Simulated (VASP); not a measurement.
# Shielding tensors and field gradients of BiF3, part 3 of 3

What are the shielding tensors of BiF3? The cell has space group Fm-3m. The start is a cell from a database of measured crystal structures.

VASP 6.6.1, plane waves and PAW; the level of theory is named at each step.

So far. Step 2 (Ground state): The cell has a gap of 3.94 eV on this mesh and a pressure of -11.1 GPa, which holds the misfit of the given cell and coordinates with this functional, and any error of cutoff, mesh and data sets. Spin-orbit coupling is left out, which can shift or reorder these edges.

### Step 3. Shielding tensors (continued)

Level of this step: chemical shifts by linear response (GIPAW), LDA; plane waves and PAW (Bi_d, F) (VASP).

Parts of OUTCAR (step 3):

```text
The static configuration has the point symmetry O_h .

 Found     16 irreducible k-points:

   dimension x,y,z NGX =    32 NGY =   32 NGZ =   32
   dimension x,y,z NGXF=    64 NGYF=   64 NGZF=   64

   ENCUT  =  560.0 eV  41.16 Ry    6.42 a.u.   7.89  7.89  7.89*2*pi/ulx,y,z

   NELECT =      36.0000    total number of electrons

  Total       -3.3379903     -3.3379903     -3.3379903     -0.0000000      0.0000000      0.0000000
  in kB     -110.5989497   -110.5989497   -110.5989497     -0.0000000      0.0000000      0.0000000
  external PRESSURE =    -110.5989497 kB  Pullay stress =       0.0000000 kB

  energy-cutoff  :      560.00
  volume of cell :       48.36
      direct lattice vectors                 reciprocal lattice vectors
     0.000000000  2.891600000  2.891600000    -0.172914649  0.172914649  0.172914649
     2.891600000  0.000000000  2.891600000     0.172914649 -0.172914649  0.172914649
     2.891600000  2.891600000  0.000000000     0.172914649  0.172914649 -0.172914649

 POSITION                                       TOTAL-FORCE (eV/Angst)
 -----------------------------------------------------------------------------------
      0.00000      0.00000      0.00000        -0.000000      0.000000     -0.000000
      4.33740      4.33740      4.33740         0.000000      0.000000     -0.000000
      1.44580      1.44580      1.44580        -0.000000     -0.000000      0.000000
      2.89160      2.89160      2.89160        -0.000000      0.000000     -0.000000
 -----------------------------------------------------------------------------------
    total drift:                                0.000000     -0.000000      0.000000

 Electric field gradients after diagonalization (V/A^2)
 (convention: |V_zz| > |V_xx| > |V_yy|)
----------------------------------------------------------------------
 ion       V_xx      V_yy      V_zz     asymmetry (V_yy - V_xx)/ V_zz
----------------------------------------------------------------------
   1      -0.001    -0.001     0.001       0.000
   2       0.003     0.003    -0.006       0.000
   3       0.003     0.003    -0.006       0.000
   4       0.003     0.003    -0.006       0.000
----------------------------------------------------------------------

  ORBITAL MAGNETIC SUSCEPTIBILITY, excluding core contribution
 -------------------------------------------------------------
  Approximate magnetic susceptibility, pGv (10^-6 cm^3/mole)
     1        -29.737535          0.000000          0.000000
     2          0.000000        -29.737535          0.000000
     3         -0.000000         -0.000000        -29.737535
 -------------------------------------------------------------
  Approximate magnetic susceptibility, vGv (10^-6 cm^3/mole)
     1        -29.372672          0.000000         -0.000000
     2          0.000000        -29.372672          0.000000
     3          0.000000          0.000000        -29.372672

  CSA tensor (J. Mason, Solid State Nucl. Magn. Reson. 2, 285 (1993))
  for chemical shielding  (including the isotropic core contribution)

  BDIR labels direction of applied magnetic field (i.e. B0)
  For BDIR==1, B0 along x-axis, etc.
  Induced field listed along cartesian directions for each BDIR
 ------------------------------------------------------------------------------------------
                 EXCLUDING G=0 CONTRIBUTION              INCLUDING G=0 CONTRIBUTION
 ------------------------------------------------------------------------------------------
  ion  BDIR            X           Y           Z                X           Y           Z
          (   iso_shield        span        skew ) (   iso_shield        span        skew )
 ------------------------------------------------------------------------------------------
    1     1    7317.2626     -0.0000     -0.0000        7329.2830     -0.0000     -0.0000
          2      -0.0000   7317.2626      0.0000          -0.0000   7329.2830     -0.0000
          3      -0.0000     -0.0000   7317.2626          -0.0000     -0.0000   7329.2830
          (    7317.2626      0.0000      0.0000 ) (    7329.2830      0.0000      0.0000 )

    2     1      40.7574      0.0000     -0.0000          52.7778     -0.0000     -0.0000
          2      -0.0000     40.7574     -0.0000          -0.0000     52.7778     -0.0000
          3      -0.0000      0.0000     40.7574          -0.0000      0.0000     52.7778
          (      40.7574      0.0000      0.0000 ) (      52.7778      0.0000      0.0000 )

    3     1      40.7574     -0.0000      0.0000          52.7778     -0.0000      0.0000
          2      -0.0000     40.7574      0.0000          -0.0000     52.7778      0.0000
          3      -0.0000      0.0000     40.7574          -0.0000      0.0000     52.7778
          (      40.7574      0.0000      0.0000 ) (      52.7778      0.0000      0.0000 )

    4     1      27.2740     -0.0000     -0.0000          39.2944     -0.0000     -0.0000
          2      -0.0000     27.2740      0.0000          -0.0000     39.2944     -0.0000
          3       0.0000     -0.0000     27.2740           0.0000     -0.0000     39.2944
          (      27.2740      0.0000      0.0000 ) (      39.2944      0.0000      0.0000 )
 ------------------------------------------------------------------------------------------

[... 5 parts as in an earlier step ...]

[... 1 further part left out ...]
```

Spin-orbit coupling is left out, which changes shieldings on and beside heavy atoms by much.

This step gave:

| Quantity | Value |
| --- | --- |
| free energy (TOTEN) | -20.58 eV |
| Fermi energy | 3.959 eV |
| pressure | -11.06 GPa |
| gap on the k-mesh | 3.931 eV |
| least direct gap on the k-mesh | 4.145 eV |

Valence and core; the G = 0 term is that of a spherical sample. NMR shielding, by row:

| atom | isotropic shielding (ppm) | span (ppm) | skew | isotropic shielding without the G = 0 term (ppm) |
| --- | --- | --- | --- | --- |
| Bi1 | 7329 | 0 | - | 7317 |
| F2 | 52.78 | 0 | - | 40.76 |
| F3 | 52.78 | 0 | - | 40.76 |
| F4 | 39.29 | 0 | - | 27.27 |

Ordered as |Vzz| ≥ |Vxx| ≥ |Vyy|, the program's way. Electric field gradients, by row:

| atom | Vxx (V/Å²) | Vyy (V/Å²) | Vzz (V/Å²) | asymmetry |
| --- | --- | --- | --- | --- |
| Bi1 | -0.001 | -0.001 | 0.001 | - |
| F2 | 0.003 | 0.003 | -0.006 | - |
| F3 | 0.003 | 0.003 | -0.006 | - |
| F4 | 0.003 | 0.003 | -0.006 | - |

### Step 4. Results

| Quantity | Value |
| --- | --- |
| Bi, isotropic shielding | 7329.3 ppm |
| F, isotropic shielding | 39.3, 52.8 ppm |

**Reading.** At LDA the isotropic shieldings are Bi 7329.3 ppm; F 39.3, 52.8 ppm. In the first shielding run all tensors are isotropic to 0.5 ppm, as the cubic site symmetry asks. In the undistorted cell the field gradients vanish by symmetry; what its table shows is numerical noise. Shifts were not obtained, since a shift is the shielding of a reference compound, computed alike, less these values; differences between sites of one element need no reference, and the more shielded site has the lower shift. The G = 0 term is the part set by the sample's shape, taken here for a sphere. Spin-orbit effects on the shifts of and near heavy atoms are left out. No finer mesh was run, so convergence in it isn't shown. VASP's guide advises NLSPLINE for shieldings, which this input doesn't set; the effect wasn't tested. The cell has space group Fm-3m. The given cell is kept, although it stands at -11.1 GPa at LDA and ENCUT = 560 eV, which holds the mismatch of the given cell with this functional, any error of the entry itself and any basis-set error.

Wall times of the underlying runs (VASP, LDA, BiF3, 4 atoms, k-mesh 6×6×6), all on 2 MPI ranks of Intel Xeon 6975P-C (Granite Rapids), shared host:

| run | cutoff | wall time |
| --- | --- | --- |
| SCF | 520 eV | 5 s |
| NMR shieldings and field gradients | 560 eV | 1.7 min |

[Lines on the potential files, build, host, timing and source positions are cut from VASP's logs without a mark.]

[Logs are printed without paths, hosts, clocks, repeated set-up lines and the standing remarks that a program may print on its own settings, such as how far it seeks lower states.]

[Hosts, paths, dates, database ids (printed as entryN), source tags and the programs' standing remarks are cut or masked in the printed files.]
